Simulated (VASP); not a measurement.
# Mg2NCl (R-3m) in VASP: single point with PBEsol

Aim: the single point of Mg2NCl with PBEsol.

Everything below comes from runs of VASP 6.6.1. Logs are shortened: lines on timing, memory, paths and dates and some standing lists are left out, and cuts for length are marked.

**1. The cell of the first run**

Symmetry: R-3m, No. 166, trigonal system. The conventional cell has a = 3.287 Å, b = 3.287 Å, c = 17.796 Å, α = 90.00°, β = 90.00°, γ = 120.00°. Within 2.8 Å of Mg (site symmetry 3m) lie 3 N at 2.15 Å and 3 Cl at 2.73 Å and 3 Mg at 2.77 Å. N (site symmetry -3m) has 6 Mg at 2.15 Å within 2.8 Å. Within 3.6 Å of Cl (site symmetry -3m) lie 6 Mg at 2.73 Å and 6 Cl at 3.29 Å and 6 N at 3.52 Å.

**2. Single point, PBEsol**

INCAR

```
SYSTEM = Mg2NCl
PREC = Accurate
ENCUT = 520
EDIFF = 1E-7
ISMEAR = -1
SIGMA = 0.026
LREAL = .False.
LASPH = .True.
NELM = 60
ALGO = Normal
ISIF = 2
LWAVE = .False.
LCHARG = .True.
GGA = PS
LELF = .True.
LVHAR = .True.
NBANDS = 16
```

KPOINTS

```
Automatic mesh
0
Gamma
  12 12 12
  0 0 0
```

POSCAR

```
Mg2NCl
1.0
    1.6434965369      0.9488730033      5.9319322586
   -1.6434965369      0.9488730033      5.9319322586
    0.0000000000     -1.8977465007      5.9319321796
Mg N Cl
2 1 1
Direct
    0.2231994051      0.2231994051      0.2231994051
    0.7768005949      0.7768005949      0.7768005949
    0.5000000000      0.5000000000      0.5000000000
    1.0000000000      0.0000000000      0.0000000000
```

Potentials or basis: VASP PAW PBE potentials, release 64 (Mg, N, Cl).

On the command line:

```sh
$ cat potpaw_PBE.64/Mg/POTCAR potpaw_PBE.64/N/POTCAR potpaw_PBE.64/Cl/POTCAR > POTCAR
$ mpirun -np 1 vasp_std > vasp.out
```

OUTCAR:

```text
SYSTEM = Mg2NCl
   PREC = Accurate
   ENCUT = 520
   EDIFF = 1E-7
   ISMEAR = -1
   LREAL = .False.
   LASPH = .True.
   NELM = 60
   ISIF = 2
   GGA = PS

 ion  position               nearest neighbor table
   1  0.223  0.223  0.223-   3 2.15   3 2.15   3 2.15   4 2.73   4 2.73   4 2.73   2 2.77   2 2.77
                             2 2.77
   2  0.777  0.777  0.777-   3 2.15   3 2.15   3 2.15   4 2.73   4 2.73   4 2.73   1 2.77   1 2.77
                             1 2.77
   3  0.500  0.500  0.500-   1 2.15   1 2.15   2 2.15   2 2.15   1 2.15   2 2.15
   4  0.000  0.000  0.000-   2 2.73   2 2.73   1 2.73   1 2.73   2 2.73   1 2.73

  LATTYP: Found a trigonal (rhomboedric) cell.
 ALAT       =     6.2281025332
 COS(alpha) =     0.8607304813

  Lattice vectors:

 A1 = (   1.6434965369,   0.9488730033,   5.9319322586)
 A2 = (  -1.6434965369,   0.9488730033,   5.9319322586)
 A3 = (   0.0000000000,  -1.8977465007,   5.9319321796)

Analysis of symmetry for initial positions (statically):
=====================================================================
 Subroutine PRICEL returns:
 Original cell was already a primitive cell.

 Routine SETGRP: Setting up the symmetry group for a
 trigonal (rhombohedral) supercell.

 Subroutine GETGRP returns: Found 12 space group operations
 (whereof 12 operations were pure point group operations)
 out of a pool of 12 trial point group operations.

The static configuration has the point symmetry D_3d.

Analysis of symmetry for dynamics (positions and initial velocities):
=====================================================================
 Subroutine PRICEL returns:
 Original cell was already a primitive cell.

 Routine SETGRP: Setting up the symmetry group for a
 trigonal (rhombohedral) supercell.

 Subroutine GETGRP returns: Found 12 space group operations
 (whereof 12 operations were pure point group operations)
 out of a pool of 12 trial point group operations.

The dynamic configuration has the point symmetry D_3d.

 Subroutine INISYM returns: Found 12 space group operations
 (whereof 12 operations are pure point group operations),
 and found     1 'primitive' translations

----------------------------------------------------------------------------------------

                                     Primitive cell

  volume of cell :      55.5040

  direct lattice vectors                    reciprocal lattice vectors
[... 86 lines left out ...]
   LNONCOLLINEAR =      F non collinear calculations
   LSORBIT =      F    spin-orbit coupling
   LASPH  =      T    aspherical Exc in radial PAW
   ENCUT  =  520.0 eV  38.22 Ry    6.18 a.u.  11.58 11.58 11.58*2*pi/ulx,y,z
   NELM   =     60;   NELMIN=  2; NELMDL= -5     # of ELM steps
   EDIFF  = 0.1E-06   stopping-criterion for ELM
   LREAL  =      F    real-space projection
   EDIFFG = 0.1E-05   stopping-criterion for IOM
   NSW    =      0    number of steps for IOM
   IBRION =     -1    ionic relax: 0-MD 1-quasi-New 2-CG
   NFREE  =      0    steps in history (QN), initial steepest desc. (CG)
   ISIF   =      2    stress and relaxation
   ISYM   =      2    0-nonsym 1-usesym 2-fastsym
   POTIM  = 0.5000    time-step for ionic-motion
   TEBEG  =    0.0;   TEEND  =   0.0 temperature during run
   PSTRESS=    0.0 pullay stress
   NELECT =      16.0000    total number of electrons
   NUPDOWN=      -1.0000    fix difference up-down
   EMIN   =  10.00;   EMAX   =-10.00  energy-range for DOS
   EFERMI =   0.00;   METHOD = LEGACY
   ISMEAR =    -1;   SIGMA  =   0.03  broadening in eV -4-tet -1-fermi 0-gaus
   EFERMI_NEDOS =   21; number of points for ismear=-14 and -15
   IALGO  =     38    algorithm
   IMIX   =      4    mixing-type and parameters
     AMIX     =   0.40;   BMIX     =  1.00
     AMIX_MAG =   1.60;   BMIX_MAG =  1.00
  volume/ion in A,a.u.               =      13.88        93.64
  Fermi-wavevector in a.u.,A,eV,Ry     =   1.081451  2.043645 15.912496  1.169535
  Thomas-Fermi vector in A             =   2.217467
   LORBIT       =      0    0 simple, 1 ext, 2 COOP (PROOUT), +10 PAW based schemes
   GGA     = PS    functional components
   LHFCALC =     F    Hartree Fock is set to
   AEXX    =    0.0000 exact exchange contribution
   IVDW    =     0    specifies the selected vdW correction
   LEPSILON=     F    determine dielectric tensor
   LRPA    =     F    only Hartree local field effects (RPA)
 non-spin polarized calculation
  energy-cutoff  :      520.00
  volume of cell :       55.50
 maximum number of plane-waves:      1512
 NGX is ok and might be reduce to    48
   NGX = 23   NGY = 23   NGZ = 23

 number of electron      15.9999999 magnetization

 Free energy of the ion-electron system (eV)
  ---------------------------------------------------
  ext. energy  EPLUGINS =         0.00000000
  ---------------------------------------------------
  free energy    TOTEN  =       -18.95345715 eV

  energy without entropy =      -18.95345715  energy(sigma->0) =      -18.95345715

 E-fermi :   4.7664     XC(G=0): -10.2454

 val. band max:        4.2440332145   @ k =   0.0000   0.0000   0.0000
 cond. band min:       6.5743783610   @ k =   0.0000   0.0000   0.0000
 fundamental gap:      2.3303451465
 Fermi energy:         4.7664053129

 k-point     1 :       0.0000    0.0000    0.0000
  band No.  band energies     occupation
      1     -12.4679      2.00000
      2      -8.5447      2.00000
      3      -2.2806      2.00000
      4       1.8189      2.00000
      5       1.8189      2.00000
      6       3.2051      2.00000
[... 433 lines left out ...]
      3      -1.8233      2.00000
      4      -0.5386      2.00000
      5       0.0212      2.00000
      6       0.6517      2.00000
[... 8 lines left out ...]
     15      15.3714      0.00000
     16      16.2201      0.00000

 [... further k-points ...]
[... 5 lines left out ...]
  --------------------------------------------------------------------------------------
  -------------------------------------------------------------------------------------
  Total       -0.0649161     -0.0649161     -0.1067381      0.0000000      0.0000000     -0.0000000
  in kB       -1.8738672     -1.8738672     -3.0811002      0.0000000      0.0000000     -0.0000000
  external PRESSURE =      -2.2762782 kB  Pullay stress =       0.0000000 kB

 VOLUME and BASIS-vectors are now :
 -----------------------------------------------------------------------------
  energy-cutoff  :      520.00
  volume of cell :       55.50
      direct lattice vectors                 reciprocal lattice vectors
     1.643496537  0.948873003  5.931932259     0.304229421  0.175646937  0.056193050
    -1.643496537  0.948873003  5.931932259    -0.304229421  0.175646937  0.056193050
     0.000000000 -1.897746501  5.931932180     0.000000000 -0.351293878  0.056193035

 POSITION                                       TOTAL-FORCE (eV/Angst)
 -----------------------------------------------------------------------------------
      0.00000     -0.00000      3.97201         0.000000      0.000000     -0.045930
      0.00000     -0.00000     13.82379         0.000000     -0.000000      0.045930
      0.00000     -0.00000      8.89790        -0.000000      0.000000     -0.000000
      0.00000      0.00000      0.00000         0.000000     -0.000000      0.000000
 -----------------------------------------------------------------------------------
    total drift:                               -0.000000      0.000000     -0.000000

  FREE ENERGIE OF THE ION-ELECTRON SYSTEM (eV)
  ---------------------------------------------------
  free  energy   TOTEN  =       -18.9534571477 eV

  energy  without entropy=      -18.9534571477  energy(sigma->0) =      -18.95345715
```

stdout:

```text
POSCAR found type information on POSCAR MgN Cl
 POSCAR found :  3 types and       4 ions
 scaLAPACK will be used
 -----------------------------------------------------------------------------
|                                                                             |
|                                                                             |
|     You enforced a specific xc type in the INCAR file but a different       |
|     I HOPE YOU KNOW WHAT YOU ARE DOING!                                     |
|                                                                             |
 -----------------------------------------------------------------------------

 LDA part: xc-table for (Slater+PW92), standard interpolation
 POSCAR, INCAR and KPOINTS ok, starting setup
 FFT: planning ... GRIDC
 FFT: planning ... GRID_SOFT
 FFT: planning ... GRID
 WAVECAR not read
 entering main loop
```

It took 9.7 min on 1 thread of Intel Xeon Platinum 8375C at 2.90GHz (Ice Lake), shared host; peak memory 0.43 GiB.

What came out:

```
Free energy            : -18.9535 eV
Pressure               : -0.2 GPa
Largest force          : 0.046 eV/Å
Band gap on the k mesh : 2.33 eV
```

Forces in eV/Å, atoms in the order of the input:
```
Mg   0.000  0.000 -0.046
Mg   0.000  0.000  0.046
N    0.000  0.000  0.000
Cl   0.000  0.000  0.000
```

Caveat: the PAW data sets were made with another functional, which shifts forces and pressure a little.
